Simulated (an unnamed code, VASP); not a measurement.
# Li16Cd8HCl32 (H transfer from Cl to Cl): VASP beside the unnamed code, part 2 of 3

Aim: how closely do two programs agree when they are given the same cell, functional and k mesh? The unnamed-code run is a path of several images between two structures; VASP solves one of them, and the two are compared there.

VASP 6.6.1 and the unnamed code.

So far: Starting point; the unnamed code: path of images, PBEsol.

## Step 3: VASP: single point, PBEsol, pair 1

Level of this step: PBEsol; plane waves and PAW (Li_sv, Cd, Cl, H) (VASP).

The same cell, functional and mesh now go to VASP, with its own data sets.

Lines of VASP's logs that name or quote its potential files are left out.

Input file INCAR:

```
SYSTEM = Li16Cd8HCl32
PREC = Accurate
ENCUT = 650
EDIFF = 1E-06
NELM = 120
ISMEAR = 0
SIGMA = 0.01
LREAL = Auto
ALGO = Normal
GGA = PS
NELECT = 368
NBANDS = 224
LORBIT = 11
LWAVE = .FALSE.
LCHARG = .FALSE.
ISIF = 2
LASPH = .TRUE.
GGA_COMPAT = .FALSE.
EFERMI = MIDGAP
NCORE = 2
```

Input file POSCAR:

```
Li16Cd8HCl32
1.0
    0.0000000000      7.6206928326     10.4688319268
    7.3802298455      0.0000000000     10.4688319268
    7.3802298455      7.6206928326      0.0000000000
Li Cd Cl H
16 8 32 1
Direct
    0.1990096704      0.4445645170      0.0495866242
    0.4091168880      0.7034130563      0.2968560620
    0.6928478285      0.9507868310      0.5557564925
    0.9416815562      0.1965232678      0.8037328428
    0.1236203913      0.6236405309      0.6280901324
    0.3676060613      0.8808410521      0.8796262060
    0.6237123961      0.1289499883      0.1218855600
    0.9201370961      0.3435089432      0.3465222762
    0.1277198801      0.1207650529      0.1194897951
    0.3751019873      0.3721780393      0.3765962016
    0.6099745127      0.6538892204      0.6567802578
    0.8743163050      0.8784357813      0.8712316776
    0.0567049544      0.8043430654      0.1958790353
    0.3102993652      0.0516446441      0.4464811700
    0.5541961577      0.3061795808      0.6940444169
    0.8081957923      0.5537580627      0.9486653349
    0.9980248371      0.9981309900      0.5015632034
    0.2496101968      0.2498834465      0.7503883817
    0.4974994044      0.4986367523      0.0020697403
    0.7616825401      0.7583994625      0.2417780597
    0.0009830513      0.5042853527      0.4959402709
    0.2473604282      0.7503145821      0.7550069638
    0.5004928652      0.0023021970      0.9979720492
    0.7524452460      0.2452208808      0.2498819922
    0.1330308249      0.1214128436      0.8788863550
    0.3858947558      0.3664147716      0.1327806569
    0.6373265170      0.6135975681      0.3867433637
    0.8848644545      0.8674513844      0.6338496905
    0.2437080168      0.7477137648      0.5095482981
    0.4951480988      0.9993431786      0.7545684570
    0.7455474976      0.2527036036      0.0017682813
    0.9944232023      0.5021668766      0.2519356536
    0.1155989329      0.6383599667      0.8642174912
    0.3673869997      0.8894258034      0.1109209547
    0.6178806673      0.1360654325      0.3618910102
    0.8494980124      0.4029668367      0.5975782892
    0.2487815515      0.2457420053      0.0009177923
    0.5006904530      0.4907211078      0.2525478845
    0.7482614391      0.7484366748      0.4980354802
    0.9997789444      0.9984831488      0.7475574583
    0.0025235933      0.0020708065      0.2502401701
    0.2431665668      0.2563398763      0.5008109329
    0.5009620650      0.5079697885      0.7487421560
    0.7494813206      0.7529617513      0.0068903497
    0.1331567134      0.6143224758      0.3859207625
    0.3788714483      0.8654935478      0.6415057236
    0.6316697128      0.1143461803      0.8859294418
    0.8855894855      0.3587465676      0.1347928040
    0.0000314455      0.4995145437      0.7439128552
    0.2546245191      0.7499931950      0.9981615739
    0.5090907435      0.9933912943      0.2473314253
    0.7574038703      0.2513610114      0.4922994321
    0.1270572348      0.1166720578      0.3669772424
    0.3619016226      0.3809297701      0.6193392126
    0.6104148337      0.6333071107      0.8837081089
    0.8685041002      0.8905468740      0.1096786141
    0.7205289668      0.5148233715      0.4857083402
```

Input file KPOINTS:

```
Automatic mesh
0
Gamma
1 1 1
0 0 0
```

The projector-augmented-wave data sets are Li_sv, Cd, Cl and H (PBE family, release 64).

Command:

```
$ mpirun -np 8 vasp_gam
```

Numbers of over 12 decimals in the logs are rounded to 6 here.

The program printed:

```text
[banner, memory and clock lines left out]
running    8 mpi-ranks, on    1 nodes
[...]
|                                                                             |
|               ----> ADVICE to this user running VASP <----                  |
|                                                                             |
|     You enforced a specific xc type in the INCAR file but a different       |
|     [... a line on the potential file left out ...]
|     I HOPE YOU KNOW WHAT YOU ARE DOING!                                     |
|                                                                             |

 LDA part: xc-table for (Slater+PW92), standard interpolation
 POSCAR, INCAR and KPOINTS ok, starting setup
[...]
entering main loop
       N       E                     dE             d eps       ncg     rms          rms(c)
DAV:   1     0.469550155457E+04    0.46955E+04   -0.20910E+05   464   0.196E+03
DAV:   2     0.469617512774E+03   -0.42259E+04   -0.40025E+04   584   0.466E+02
DAV:   3    -0.154892934462E+03   -0.62451E+03   -0.61448E+03   552   0.172E+02
DAV:   4    -0.194685994262E+03   -0.39793E+02   -0.39612E+02   608   0.423E+01
DAV:   5    -0.202062657290E+03   -0.73767E+01   -0.73690E+01   848   0.112E+01BRMIX: very serious problems
 the old and the new charge density differ
 old charge density:   369.00000 new  368.00000
    0.247E+01
DAV:   6    -0.194287622046E+03    0.77750E+01   -0.16849E+01   576   0.198E+01    0.210E+01
DAV:   7    -0.193528332974E+03    0.75929E+00   -0.88756E+00   568   0.700E+00    0.117E+01
DAV:   8    -0.193568652099E+03   -0.40319E-01   -0.24269E+00   520   0.511E+00    0.310E+00
DAV:   9    -0.193509304658E+03    0.59347E-01   -0.41749E-01   600   0.256E+00    0.106E+00
[...]
DAV:  15    -0.193513637045E+03   -0.67426E-05   -0.28344E-05   520   0.132E-02    0.200E-02
DAV:  16    -0.193513635235E+03    0.18102E-05   -0.16817E-05   480   0.119E-02    0.129E-02
DAV:  17    -0.193513635790E+03   -0.55446E-06   -0.71904E-06   552   0.628E-03
   1 F= -.19351364E+03 E0= -.19351364E+03  d E =0.000000E+00
```

From OUTCAR (step 3):

```text
  Total       -1.9975819     -4.7759532     -2.9888721     -0.0111845     -0.3171098      0.0057874
  in kB       -2.7178320     -6.4979757     -4.0665427     -0.0152172     -0.4314472      0.0078741
  external PRESSURE =      -4.4274501 kB  Pullay stress =       0.0000000 kB

 POSITION                                       TOTAL-FORCE (eV/Angst)
 -----------------------------------------------------------------------------------
      3.64695      1.89448      6.73747        -0.001691      0.000446     -0.001200
      7.38222      5.38000     11.64689        -0.002096      0.001596      0.004807
     11.11864      9.51523     17.20693        -0.001325     -0.000099     -0.000664
      7.38212     13.30127     11.91568         0.000708     -0.007006      0.004827
      9.23806      5.72856      7.82295         0.000832      0.001081     -0.000973
     12.99265      9.50477     13.06978        -0.003882     -0.000096      0.000950
      1.85122      5.68197      7.87950        -0.000520     -0.001350      0.000796
      5.09259      9.65282     13.22890         0.015667      0.000025     -0.004553
      1.77314      1.88391      2.60135         0.000922      0.000105      0.001507
      5.52613      5.72846      7.82315         0.000389     -0.000021     -0.000137
      9.67304      9.65355     13.23118        -0.013064     -0.000694     -0.004791
     12.91295     13.30228     18.34927        -0.000279      0.000215     -0.002455
      7.38187      1.92486      9.01417        -0.002198     -0.000254      0.001174
      3.67628      5.76719      3.78913        -0.000696      0.001231     -0.000975
[...]
-----------------------------------------------------------------------------------
    total drift:                                0.010556      0.005057      0.003837

  FREE ENERGIE OF THE ION-ELECTRON SYSTEM (eV)
  ---------------------------------------------------
  free  energy   TOTEN  =      -193.5136357897 eV

  energy  without entropy=     -193.5136357897  energy(sigma->0) =     -193.51363579

[... 3 further parts left out ...]
[key lines of the parts left out:]
E-fermi :   1.8337
```

The cell is charged against a uniform background.

The run ends at a pressure of -0.44 GPa, with forces up to 0.052 eV/Å.

## Step 4: Side by side

Known differences besides the potentials themselves: fixed occupations in the unnamed code, narrow Gaussian smearing in VASP; the cutoff is 420 eV in the unnamed code and 650 eV in VASP (PREC = Accurate, projectors in real space); the unnamed code makes its cores anew for this functional, VASP keeps those of its PBE data sets. Total energies have different zeros and are not compared.

The largest component of a force difference here is 57 meV/Å. The cell carries a charge of +1 e against a uniform background, so its pressure also hangs on how the neutralising background is counted, and in a defect's cell a gap may be the spacing between its levels.

## Step 5: unnamed code: path of images, PBEsol

With cell and atoms fixed, the geometry can't cause a difference; cores, projectors, grids and the points listed under the comparison can.

The unnamed-code run is a path of several images between two structures; VASP solves one of them, and the two are compared there.

This is the run of step 2 again, met here at its other cell.

## Step 6: VASP: single point, PBEsol, pair 2

The same cell, functional and mesh now go to VASP, with its own data sets.

INCAR is that of step 3.

Input file POSCAR:

```
Li16Cd8HCl32
1.0
    0.0000000000      7.6206928326     10.4688319268
    7.3802298455      0.0000000000     10.4688319268
    7.3802298455      7.6206928326      0.0000000000
Li Cd Cl H
16 8 32 1
Direct
    0.1994814168      0.4441744416      0.0495039500
    0.4173221746      0.7011858960      0.2991145221
    0.6928695155      0.9507945647      0.5561216470
    0.9436135703      0.1899876837      0.8103101599
    0.1243135501      0.6238275085      0.6276060096
    0.3679009631      0.8803184267      0.8800568288
    0.6231728349      0.1280299788      0.1229582748
    0.9167242310      0.3464966415      0.3425436874
    0.1279266595      0.1203215709      0.1200312416
    0.3754540826      0.3726871670      0.3764725632
    0.6055127217      0.6578278394      0.6539517668
    0.8738770290      0.8773648601      0.8722378312
    0.0559249639      0.8050023165      0.1952947141
    0.3080792301      0.0537646725      0.4453677498
    0.5544305127      0.3059498108      0.6943741838
    0.8069755914      0.5548926762      0.9465298041
    0.9981591688      0.9980689682      0.5007504558
    0.2498695448      0.2501095395      0.7501729930
    0.4966785287      0.4995266900      0.0022468424
    0.7598747091      0.7564754541      0.2437837729
    0.0020321765      0.5057125306      0.4945630915
    0.2471538327      0.7500353545      0.7544939397
    0.5001337627      0.0017603394      0.9985358574
    0.7513789582      0.2457931306      0.2502612033
    0.1340469340      0.1206602787      0.8796367520
    0.3857888619      0.3666611779      0.1331945281
    0.6438822608      0.6078443016      0.3922837642
    0.8853683440      0.8670897266      0.6336288461
    0.2445048379      0.7482287424      0.5082895767
    0.4949845124      0.9992864922      0.7546819168
    0.7443381118      0.2523284765      0.0026492193
    0.9956535692      0.5012591818      0.2521841548
    0.1157464610      0.6377497318      0.8640305965
    0.3676790816      0.8883963900      0.1119640533
    0.6172167077      0.1362595211      0.3625407978
    0.8516353229      0.4011602221      0.5992000857
    0.2486691941      0.2456253018      0.0009840909
    0.5007118203      0.4919901423      0.2520984721
    0.7487850542      0.7481139418      0.4990121224
    0.9990335321      0.9976403228      0.7479662870
    0.0018054134      0.0026251669      0.2495886583
    0.2431148531      0.2569346306      0.5007091173
    0.5005125399      0.5082432672      0.7490957580
    0.7490993322      0.7523259567      0.0071677545
    0.1341144468      0.6152710678      0.3850317893
    0.3757468692      0.8683666185      0.6410290553
    0.6312863535      0.1138714687      0.8864284074
    0.8848653407      0.3592213053      0.1318865702
    0.0004648790      0.4995914822      0.7433379647
    0.2537292623      0.7507090621      0.9976656186
    0.5083129286      0.9930910519      0.2479744755
    0.7575082805      0.2511789421      0.4920857143
    0.1245401613      0.1191832090      0.3661692902
    0.3621532474      0.3811889950      0.6191129136
    0.6095599464      0.6341552160      0.8812339026
    0.8672211278      0.8888035298      0.1115036632
    0.7335251119      0.5073666218      0.4930019513
```

KPOINTS is that of step 3.

Command:

```
$ mpirun -np 8 vasp_gam
```

The program printed:

```text
[banner, memory and clock lines left out]
running    8 mpi-ranks, on    1 nodes
[...]
[... a notice as in an earlier step ...]

 LDA part: xc-table for (Slater+PW92), standard interpolation
 POSCAR, INCAR and KPOINTS ok, starting setup
[...]
entering main loop
       N       E                     dE             d eps       ncg     rms          rms(c)
DAV:   1     0.469898787763E+04    0.46990E+04   -0.20910E+05   464   0.195E+03
DAV:   2     0.492657889456E+03   -0.42063E+04   -0.39901E+04   568   0.466E+02
DAV:   3    -0.152755956733E+03   -0.64541E+03   -0.63463E+03   552   0.172E+02
DAV:   4    -0.195094347219E+03   -0.42338E+02   -0.42161E+02   600   0.431E+01
DAV:   5    -0.201978762761E+03   -0.68844E+01   -0.68755E+01   856   0.115E+01BRMIX: very serious problems
 the old and the new charge density differ
 old charge density:   369.00000 new  368.00000
    0.246E+01
DAV:   6    -0.194279629485E+03    0.76991E+01   -0.17445E+01   592   0.199E+01    0.210E+01
DAV:   7    -0.193523272741E+03    0.75636E+00   -0.88081E+00   552   0.697E+00    0.117E+01
DAV:   8    -0.193564565726E+03   -0.41293E-01   -0.24183E+00   528   0.516E+00    0.308E+00
DAV:   9    -0.193505281294E+03    0.59284E-01   -0.41300E-01   608   0.255E+00    0.105E+00
[...]
DAV:  15    -0.193509821734E+03   -0.57714E-05   -0.27918E-05   544   0.132E-02    0.213E-02
DAV:  16    -0.193509819960E+03    0.17744E-05   -0.15776E-05   480   0.113E-02    0.136E-02
DAV:  17    -0.193509820301E+03   -0.34128E-06   -0.69043E-06   528   0.684E-03
   1 F= -.19350982E+03 E0= -.19350982E+03  d E =0.000000E+00
```

Parts of OUTCAR (step 6):

```text
  Total       -1.8852162     -4.7494477     -2.9770218     -0.0090038     -0.1495709      0.0010486
  in kB       -2.5649516     -6.4619133     -4.0504197     -0.0122502     -0.2035003      0.0014267
  external PRESSURE =      -4.3590948 kB  Pullay stress =       0.0000000 kB

 POSITION                                       TOTAL-FORCE (eV/Angst)
 -----------------------------------------------------------------------------------
      3.64346      1.89744      6.73833        -0.000627     -0.001526     -0.000923
      7.38245      5.45974     11.70947        -0.003899     -0.000711      0.001839
     11.12139      9.51818     17.20724        -0.000383      0.000443     -0.001069
      7.38243     13.36611     11.86748        -0.001006     -0.012523      0.009059
      9.23587      5.73015      7.83216         0.000071      0.000804      0.000335
     12.99197      9.51030     13.06740        -0.000867     -0.000050      0.000648
      1.85235      5.68604      7.86422        -0.002656      0.000238      0.001011
      5.08528      9.59649     13.22445         0.004289      0.001197     -0.002577
      1.77386      1.88961      2.59887        -0.000790     -0.000818     -0.000536
      5.52897      5.73020      7.83216         0.001613     -0.000951     -0.001813
      9.68124      9.59799     13.22570        -0.007712     -0.002214     -0.001546
     12.91247     13.30661     18.33346         0.000774      0.001473      0.000834
      7.38242      1.91447      9.01290        -0.001844     -0.000515      0.001418
      3.68371      5.74179      3.78808        -0.000441     -0.001248      0.001659
[...]
-----------------------------------------------------------------------------------
    total drift:                                0.011878      0.009907      0.021962

  FREE ENERGIE OF THE ION-ELECTRON SYSTEM (eV)
  ---------------------------------------------------
  free  energy   TOTEN  =      -193.5098203013 eV

  energy  without entropy=     -193.5098203013  energy(sigma->0) =     -193.50982030

[... 2 parts as in an earlier step ...]

[... 1 further part left out ...]
[key lines of the parts left out:]
E-fermi :   1.8344
```

The run ends at a pressure of -0.44 GPa, with forces up to 0.059 eV/Å.

## Step 7: Differences

The largest component of a force difference here is 43 meV/Å. The cell carries a charge of +1 e against a uniform background, so its pressure also hangs on how the neutralising background is counted, and in a defect's cell a gap may be the spacing between its levels.

## Step 8: unnamed code: path of images, PBEsol

With cell and atoms fixed, the geometry can't cause a difference; cores, projectors, grids and the points listed under the comparison can.

The unnamed-code run is a path of several images between two structures; VASP solves one of them, and the two are compared there.

This is the run of step 2 again, met here at its other cell.

(Part 2 of 3 ends here.)

[Lines on the potential files, build, host, timing and source positions are cut from VASP's logs without a mark.]

[Logs are printed without paths, hosts, clocks, repeated set-up lines and the standing remarks that a program may print on its own settings, such as how far it seeks lower states.]

[Hosts, paths, dates, database ids (printed as entryN), source tags and the programs' standing remarks are cut or masked in the printed files.]

[VASP runs that did not converge can be left out without a line of their own.]
